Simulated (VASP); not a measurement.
# MnV in VASP: notebook

MnV is run at these levels: PBEsol; tasks: single point.

All numbers are computed with VASP 6.6.1; they aren't measurements. Logs are shortened: lines on timing, memory, paths and dates and some standing lists are left out, and cuts for length are marked.

## (1) The cell of the first run

The structure is cubic, space group Pm-3m (No. 221). The conventional cell has a = 2.900 Å, b = 2.900 Å, c = 2.900 Å, α = 90.00°, β = 90.00°, γ = 90.00°. Mn (site symmetry m-3m) has 8 V at 2.51 Å and 6 Mn at 2.90 Å within 3.3 Å. Within 3.3 Å of V (site symmetry m-3m) lie 8 Mn at 2.51 Å and 6 V at 2.90 Å.

## (2) Single point, PBEsol, collinear spin, ferromagnetic start

The input, INCAR:

```
SYSTEM = MnV
PREC     = Accurate       ! precision mode
ENCUT    = 520            ! plane-wave cutoff, eV
EDIFF    = 1E-6           ! SCF threshold, eV
ISMEAR   = -1             ! smearing method
SIGMA    = 0.15           ! smearing width, eV
LREAL    = .False.        ! projectors in reciprocal space
LASPH    = .True.         ! aspherical terms in the spheres
NELM     = 150            ! most SCF steps
ALGO     = Normal         ! electronic algorithm
ISIF     = 2              ! what is computed and relaxed
LWAVE    = .False.        ! write WAVECAR
LCHARG   = .False.        ! write CHGCAR
ISPIN    = 2              ! spin polarisation
MAGMOM   = 4 1.5          ! initial moments
LORBIT   = 11             ! projections on sites
LMAXMIX  = 4              ! l up to which the mixer works
GGA      = PS             ! functional
NBANDS   = 24             ! bands
```

The input, KPOINTS:

```
Automatic mesh
0
Gamma
  10 10 10
  0 0 0
```

The input, POSCAR:

```
MnV
1.0
    2.9000000000      0.0000000000      0.0000000000
    0.0000000000      2.9000000000      0.0000000000
    0.0000000000      0.0000000000      2.9000000000
Mn V
1 1
Direct
    0.0000000000      0.0000000000      0.0000000000
    0.5000000000      0.5000000000      0.5000000000
```

Potentials or basis: VASP PAW PBE potentials, release 64 (Mn_pv, V_sv).

Launch:

```bash
$ cat potpaw_PBE.64/Mn_pv/POTCAR potpaw_PBE.64/V_sv/POTCAR > POTCAR
$ mpirun -np 1 vasp_std > vasp.out
```

OUTCAR:

```text
SYSTEM = MnV
   PREC = Accurate
   ENCUT = 520
   EDIFF = 1E-6
   ISMEAR = -1
   LREAL = .False.
   LASPH = .True.
   NELM = 150
   ISIF = 2
   ISPIN = 2
   LORBIT = 11
   GGA = PS

 ion  position               nearest neighbor table
   1  0.000  0.000  0.000-   2 2.51   2 2.51   2 2.51   2 2.51   2 2.51   2 2.51   2 2.51   2 2.51

   2  0.500  0.500  0.500-   1 2.51   1 2.51   1 2.51   1 2.51   1 2.51   1 2.51   1 2.51   1 2.51

  LATTYP: Found a simple cubic cell.
 ALAT       =     2.9000000000

  Lattice vectors:

 A1 = (   2.9000000000,   0.0000000000,   0.0000000000)
 A2 = (   0.0000000000,   2.9000000000,   0.0000000000)
 A3 = (   0.0000000000,   0.0000000000,   2.9000000000)

Analysis of symmetry for initial positions (statically):
=====================================================================
 Subroutine PRICEL returns:
 Original cell was already a primitive cell.

 Routine SETGRP: Setting up the symmetry group for a
 simple cubic supercell.

 Subroutine GETGRP returns: Found 48 space group operations
 (whereof 48 operations were pure point group operations)
 out of a pool of 48 trial point group operations.

The static configuration has the point symmetry O_h .

Analysis of symmetry for dynamics (positions and initial velocities):
=====================================================================
 Subroutine PRICEL returns:
 Original cell was already a primitive cell.

 Routine SETGRP: Setting up the symmetry group for a
 simple cubic supercell.

 Subroutine GETGRP returns: Found 48 space group operations
 (whereof 48 operations were pure point group operations)
 out of a pool of 48 trial point group operations.

The dynamic configuration has the point symmetry O_h .

Analysis of structural, dynamic, and magnetic symmetry:
=====================================================================
 Subroutine PRICEL returns:
 Original cell was already a primitive cell.

 Routine SETGRP: Setting up the symmetry group for a
 simple cubic supercell.

 Subroutine GETGRP returns: Found 48 space group operations
 (whereof 48 operations were pure point group operations)
 out of a pool of 48 trial point group operations.

The overall configuration has the point symmetry O_h .

 Subroutine INISYM returns: Found 48 space group operations
 (whereof 48 operations are pure point group operations),
 and found     1 'primitive' translations

----------------------------------------------------------------------------------------

                                     Primitive cell

  volume of cell :      24.3890

  direct lattice vectors                    reciprocal lattice vectors
     2.900000000  0.000000000  0.000000000     0.344827586  0.000000000  0.000000000
     0.000000000  2.900000000  0.000000000     0.000000000  0.344827586  0.000000000
     0.000000000  0.000000000  2.900000000     0.000000000  0.000000000  0.344827586

  length of vectors
     2.900000000  2.900000000  2.900000000     0.344827586  0.344827586  0.344827586

  position of ions in fractional coordinates (direct lattice)
     0.000000000  0.000000000  0.000000000
     0.500000000  0.500000000  0.500000000

  ion indices of the primitive-cell ions
   primitive index   ion index
                 1           1
                 2           2

----------------------------------------------------------------------------------------

 KPOINTS: Automatic mesh

Automatic generation of k-mesh.
 Grid dimensions read from file:
 generate k-points for:   10   10   10

 Generating k-lattice:

  Cartesian coordinates                     Fractional coordinates (reciprocal lattice)
     0.034482759  0.000000000  0.000000000     0.100000000  0.000000000  0.000000000
     0.000000000  0.034482759  0.000000000     0.000000000  0.100000000  0.000000000
     0.000000000  0.000000000  0.034482759     0.000000000  0.000000000  0.100000000

  Length of vectors
     0.034482759  0.034482759  0.034482759

  Shift w.r.t. Gamma in fractional coordinates (k-lattice)
     0.000000000  0.000000000  0.000000000

 Subroutine IBZKPT returns following result:
 ===========================================

 Found     56 irreducible k-points:

 Following reciprocal coordinates:
            Coordinates               Weight
  0.000000  0.000000  0.000000      1.000000
  0.100000  0.000000  0.000000      6.000000
  0.200000  0.000000  0.000000      6.000000
  0.300000  0.000000  0.000000      6.000000
  0.400000  0.000000  0.000000      6.000000
  0.500000  0.000000  0.000000      3.000000
[... 16 lines left out ...]
  0.200000  0.100000  0.100000     24.000000
  0.300000  0.100000  0.100000     24.000000
 [... further k-points ...]
   k-points           NKPTS =     56   k-points in BZ     NKDIM =     56   number of bands    NBANDS=     24
   number of dos      NEDOS =    301   number of ions     NIONS =      2
   total plane-waves  NPLWV =  13824
   dimension x,y,z NGX =    24 NGY =   24 NGZ =   24
[... 36 lines left out ...]
  Fermi-wavevector in a.u.,A,eV,Ry     =   1.672379  3.160337 38.053459  2.796850
  Thomas-Fermi vector in A             =   2.757536
   LORBIT       =     11    0 simple, 1 ext, 2 COOP (PROOUT), +10 PAW based schemes
   GGA     = PS    functional components
   LHFCALC =     F    Hartree Fock is set to
   AEXX    =    0.0000 exact exchange contribution
   IVDW    =     0    specifies the selected vdW correction
   LEPSILON=     F    determine dielectric tensor
   LRPA    =     F    only Hartree local field effects (RPA)
 spin polarized calculation
  energy-cutoff  :      520.00
  volume of cell :       24.39
 maximum number of plane-waves:       691
 NGX is ok and might be reduce to    24
   NGX = 11   NGY = 11   NGZ = 11

 number of electron      25.9999997 magnetization       0.0002781

 Free energy of the ion-electron system (eV)
  ---------------------------------------------------
  ext. energy  EPLUGINS =         0.00000000
  ---------------------------------------------------
  free energy    TOTEN  =       -19.93000366 eV

  energy without entropy =      -19.84046211  energy(sigma->0) =      -19.88523289

 E-fermi :  10.0753     XC(G=0): -13.5387

 val. band max:       10.0691749194   @ k =   0.4000   0.0000   0.0000
 cond. band min:      10.0859500289   @ k =   0.5000   0.4000   0.1000
 fundamental gap:      0.0167751095
 Fermi energy:        10.0752898410

 spin component 1

 k-point     1 :       0.0000    0.0000    0.0000
  band No.  band energies     occupation
      1     -54.0098      1.00000
      2     -37.6677      1.00000
      3     -37.6677      1.00000
      4     -37.6677      1.00000
      5     -27.8296      1.00000
      6     -27.8296      1.00000
[... 16 lines left out ...]
     23      26.8676      0.00000
     24      31.8714      0.00000

 k-point     2 :       0.1000    0.0000    0.0000
  band No.  band energies     occupation
      1     -54.0077      1.00000
      2     -37.6751      1.00000
      3     -37.6665      1.00000
      4     -37.6665      1.00000
      5     -27.8535      1.00000
      6     -27.8288      1.00000
[... 586 lines left out ...]
 k-point    24 :       0.3000    0.1000    0.1000
  band No.  band energies     occupation
      1     -53.9909      1.00000
      2     -37.7185      1.00000
      3     -37.6675      1.00000
      4     -37.6674      1.00000
      5     -27.9854      1.00000
      6     -27.8436      1.00000
[... 16 lines left out ...]
     23      28.8470      0.00000
     24      29.1936      0.00000

 [... further k-points ...]

 spin component 2

 k-point     1 :       0.0000    0.0000    0.0000
  band No.  band energies     occupation
      1     -54.0109      1.00000
      2     -37.6662      1.00000
      3     -37.6662      1.00000
      4     -37.6662      1.00000
      5     -27.8307      1.00000
      6     -27.8307      1.00000
[... 16 lines left out ...]
     23      26.8676      0.00000
     24      31.8712      0.00000

 k-point     2 :       0.1000    0.0000    0.0000
  band No.  band energies     occupation
      1     -54.0088      1.00000
      2     -37.6736      1.00000
      3     -37.6650      1.00000
      4     -37.6650      1.00000
      5     -27.8546      1.00000
      6     -27.8299      1.00000
[... 586 lines left out ...]
 k-point    24 :       0.3000    0.1000    0.1000
  band No.  band energies     occupation
      1     -53.9920      1.00000
      2     -37.7171      1.00000
      3     -37.6660      1.00000
      4     -37.6659      1.00000
      5     -27.9865      1.00000
      6     -27.8447      1.00000
[... 16 lines left out ...]
     23      28.8466      0.00000
     24      29.1935      0.00000

 [... further k-points ...]
[... 5 lines left out ...]
  --------------------------------------------------------------------------------------
  -------------------------------------------------------------------------------------
  Total       -2.2300798     -2.2300798     -2.2300798      0.0000000      0.0000000     -0.0000000
  in kB     -146.4997844   -146.4997844   -146.4997844      0.0000000      0.0000000     -0.0000000
  external PRESSURE =    -146.4997844 kB  Pullay stress =       0.0000000 kB

 VOLUME and BASIS-vectors are now :
 -----------------------------------------------------------------------------
  energy-cutoff  :      520.00
  volume of cell :       24.39
      direct lattice vectors                 reciprocal lattice vectors
     2.900000000  0.000000000  0.000000000     0.344827586  0.000000000  0.000000000
     0.000000000  2.900000000  0.000000000     0.000000000  0.344827586  0.000000000
     0.000000000  0.000000000  2.900000000     0.000000000  0.000000000  0.344827586

 POSITION                                       TOTAL-FORCE (eV/Angst)
 -----------------------------------------------------------------------------------
      0.00000      0.00000      0.00000         0.000000      0.000000      0.000000
      1.45000      1.45000      1.45000         0.000000      0.000000      0.000000
 -----------------------------------------------------------------------------------
    total drift:                                0.000000      0.000000     -0.000000

  FREE ENERGIE OF THE ION-ELECTRON SYSTEM (eV)
  ---------------------------------------------------
  free  energy   TOTEN  =       -19.9300036580 eV

  energy  without entropy=      -19.8404621147  energy(sigma->0) =      -19.88523289

 total charge

# of ion       s       p       d       tot
------------------------------------------
    1        0.407   6.354   5.161  11.923
    2        2.345   6.275   3.015  11.635
--------------------------------------------------
tot          2.752  12.629   8.176  23.557

 magnetization (x)

# of ion       s       p       d       tot
------------------------------------------
    1        0.000  -0.000   0.001   0.001
    2       -0.000  -0.000  -0.001  -0.001
--------------------------------------------------
tot         -0.000  -0.000   0.000   0.000
```

It took 62 s on 1 thread of Oxide Virtual Turin-like, shared host; peak memory 0.15 GiB.

What came out:

* Free energy: -19.9300 eV
* Pressure: -14.6 GPa
* Band gap on the k mesh: zero (filled and empty bands overlap)
* Net moment: 0.00 μB per cell
* Valence electrons inside the program's atomic spheres: Mn 11.92; V 11.63

Levels at points of the mesh, in eV from the Fermi level:
Spin up:
```
           k point  band 10  band 11  band 12  band 13  band 14  band 15  band 16  band 17
(0.00, 0.00, 0.00)    -3.97    -0.82    -0.82    -0.82     1.17     1.17     2.61     2.61
(0.50, 0.00, 0.00)    -1.89    -1.27    -0.68    -0.68     0.14     0.19     0.19     1.49
(0.50, 0.50, 0.00)    -2.21    -2.21     0.74     0.85     1.06     1.06     1.43     2.32
(0.50, 0.50, 0.50)    -2.13    -2.11    -2.11    -2.11     0.79     0.79     2.39     2.39
```
Spin down:
```csv
k point,band 9,band 10,band 11,band 12,band 13,band 14,band 15,band 16,band 17,band 18
"(0.00, 0.00, 0.00)",-3.97,-3.97,-0.82,-0.82,-0.82,1.17,1.17,2.61,2.61,2.61
"(0.50, 0.00, 0.00)",-3.76,-1.89,-1.27,-0.68,-0.68,0.14,0.19,0.19,1.49,1.67
"(0.50, 0.50, 0.00)",-3.98,-2.21,-2.21,0.74,0.85,1.06,1.06,1.43,2.32,2.89
"(0.50, 0.50, 0.50)",-2.13,-2.13,-2.11,-2.11,-2.11,0.79,0.79,2.39,2.39,9.66
```

Caveat: the PAW data sets were made with another functional, which shifts forces and pressure a little.

## (3) Single point, PBEsol, collinear spin, ferromagnetic start

Changes to INCAR since step 2:

```diff
@@ -12,3 +12,3 @@
 LWAVE    = .False.        ! write WAVECAR
-LCHARG   = .False.        ! write CHGCAR
+LCHARG   = .True.         ! write CHGCAR
 ISPIN    = 2              ! spin polarisation
@@ -18,2 +18,4 @@
 GGA      = PS             ! functional
+LELF     = .True.         ! ELF
+LVHAR    = .True.       
 NBANDS   = 24             ! bands
```

KPOINTS is that of step 2.

Changes to POSCAR since step 2:

```diff
@@ -8,3 +8,3 @@
 Direct
-    0.0000000000      0.0000000000      0.0000000000
+    0.0000000000      0.0000000000     -0.0344827586
     0.5000000000      0.5000000000      0.5000000000
```

Potentials or basis: VASP PAW PBE potentials, release 64 (Mn_pv, V_sv).

Launch:

```bash
$ cat potpaw_PBE.64/Mn_pv/POTCAR potpaw_PBE.64/V_sv/POTCAR > POTCAR
$ mpirun -np 1 vasp_std > vasp.out
```

Wall time 4.3 min (1 thread of Oxide Virtual Turin-like, shared host); peak memory 0.2 GiB.

Results (log left out):

| Quantity | Value |
| --- | --- |
| Free energy | -19.9053 eV |
| Pressure | -14.0 GPa |
| Largest force | 0.498 eV/Å |
| Band gap on the k mesh | zero (filled and empty bands overlap) |
| Net moment | 0.00 μB per cell |
| Valence electrons inside the program's atomic spheres | Mn 11.93; V 11.64 |

Forces on the atoms (eV/Å):
```
Mn   0.000  0.000  0.498
V    0.000  0.000 -0.498
```

Stress tensor (GPa, compression positive):
```
-13.95   0.00   0.00
  0.00 -13.95   0.00
  0.00   0.00 -14.11
```

Levels at points of the mesh, in eV from the Fermi level:
Spin up:
```tsv
k point	band 11	band 12	band 13	band 14	band 15	band 16
(0.00, 0.00, 0.00)	-0.84	-0.78	-0.78	1.12	1.22	2.60
(0.50, 0.00, 0.00)	-1.46	-0.71	-0.43	-0.15	0.31	0.53
(0.00, 0.00, 0.50)	-1.05	-0.66	-0.66	0.07	0.21	0.21
(0.50, 0.50, 0.00)	-2.16	0.76	0.84	1.08	1.08	1.42
(0.00, 0.50, 0.50)	-2.20	0.71	0.77	0.95	1.26	1.62
(0.50, 0.50, 0.50)	-2.09	-2.00	-2.00	0.81	0.81	2.41
```
Spin down:
```
           k point  band 11  band 12  band 13  band 14  band 15  band 16
(0.00, 0.00, 0.00)    -0.84    -0.78    -0.78     1.12     1.22     2.60
(0.50, 0.00, 0.00)    -1.46    -0.71    -0.43    -0.15     0.31     0.53
(0.00, 0.00, 0.50)    -1.05    -0.66    -0.66     0.07     0.21     0.21
(0.50, 0.50, 0.00)    -2.16     0.76     0.84     1.08     1.08     1.42
(0.00, 0.50, 0.50)    -2.20     0.71     0.77     0.95     1.26     1.62
(0.50, 0.50, 0.50)    -2.09    -2.00    -2.00     0.81     0.81     2.41
```

Caveat: the PAW data sets were made with another functional, which shifts forces and pressure a little.

## (4) Single point, PBEsol, collinear spin, ferromagnetic start

The input, INCAR:

```
ALGO     = Normal         # electronic algorithm
EDIFF    = 1E-7           # SCF threshold, eV
ENCUT    = 520            # plane-wave cutoff, eV
GGA      = PS             # functional
ISIF     = 2              # what is computed and relaxed
ISMEAR   = -1             # smearing method
ISPIN    = 2              # spin polarisation
LASPH    = True           # aspherical terms in the spheres
LCHARG   = False          # write CHGCAR
LMAXMIX  = 4              # l up to which the mixer works
LORBIT   = 11             # projections on sites
LREAL    = False          # projectors in reciprocal space
LWAVE    = False          # write WAVECAR
MAGMOM   = 4 1.5          # initial moments
NBANDS   = 24             # bands
NELM     = 150            # most SCF steps
PREC     = Accurate       # precision mode
SIGMA    = 0.15           # smearing width, eV
```

The input, KPOINTS:

```
k-points
0
Gamma
  10 10 10
```

Changes to POSCAR since step 3:

```diff
@@ -8,3 +8,3 @@
 Direct
-    0.0000000000      0.0000000000     -0.0344827586
+    0.0000000000      0.0000000000      0.0344827586
     0.5000000000      0.5000000000      0.5000000000
```

Launch:

```bash
$ cat potpaw_PBE.64/Mn_pv/POTCAR potpaw_PBE.64/V_sv/POTCAR > POTCAR
$ mpirun -np 1 vasp_std > vasp.out
```

It took 4 min on 1 thread of Oxide Virtual Turin-like, shared host; peak memory 0.2 GiB.

It converged, with:

- Free energy: -19.9053 eV
- Pressure: -14.1 GPa
- Largest force: 0.498 eV/Å
- Band gap on the k mesh: zero (filled and empty bands overlap)
- Net moment: 0.00 μB per cell
- Valence electrons inside the program's atomic spheres: Mn 11.93; V 11.64

Forces on the atoms (eV/Å):
```
Mn   0.000  0.000 -0.498
V    0.000  0.000  0.498
```

Stress tensor (GPa, compression positive):
```
-14.01   0.00   0.00
  0.00 -14.01   0.00
  0.00   0.00 -14.17
```

Levels at points of the mesh, in eV from the Fermi level:
Spin up:
```csv
k point,band 9,band 10,band 11,band 12,band 13,band 14,band 15,band 16,band 17,band 18
"(0.00, 0.00, 0.00)",-3.98,-3.93,-0.84,-0.78,-0.78,1.12,1.22,2.60,2.60,2.67
"(0.50, 0.00, 0.00)",-3.74,-1.95,-1.46,-0.71,-0.43,-0.15,0.31,0.53,1.57,1.69
"(0.00, 0.00, 0.50)",-3.73,-2.07,-1.05,-0.66,-0.66,0.07,0.21,0.21,1.61,1.62
"(0.50, 0.50, 0.00)",-3.94,-2.16,-2.16,0.76,0.84,1.08,1.08,1.42,2.35,2.85
"(0.00, 0.50, 0.50)",-3.97,-2.20,-2.20,0.71,0.77,0.95,1.26,1.62,2.34,2.92
"(0.50, 0.50, 0.50)",-2.20,-2.11,-2.09,-2.00,-2.00,0.81,0.81,2.41,2.41,9.48
```
Spin down:
```tsv
k point	band 9	band 10	band 11	band 12	band 13	band 14	band 15	band 16	band 17	band 18
(0.00, 0.00, 0.00)	-3.98	-3.93	-0.84	-0.78	-0.78	1.12	1.22	2.60	2.60	2.67
(0.50, 0.00, 0.00)	-3.74	-1.95	-1.46	-0.71	-0.43	-0.15	0.31	0.53	1.57	1.69
(0.00, 0.00, 0.50)	-3.73	-2.07	-1.05	-0.66	-0.66	0.07	0.21	0.21	1.61	1.62
(0.50, 0.50, 0.00)	-3.94	-2.16	-2.16	0.76	0.84	1.08	1.08	1.42	2.35	2.85
(0.00, 0.50, 0.50)	-3.97	-2.20	-2.20	0.71	0.77	0.95	1.26	1.62	2.34	2.92
(0.50, 0.50, 0.50)	-2.20	-2.11	-2.09	-2.00	-2.00	0.81	0.81	2.41	2.41	9.48
```

Caveat: the PAW data sets were made with another functional, which shifts forces and pressure a little.
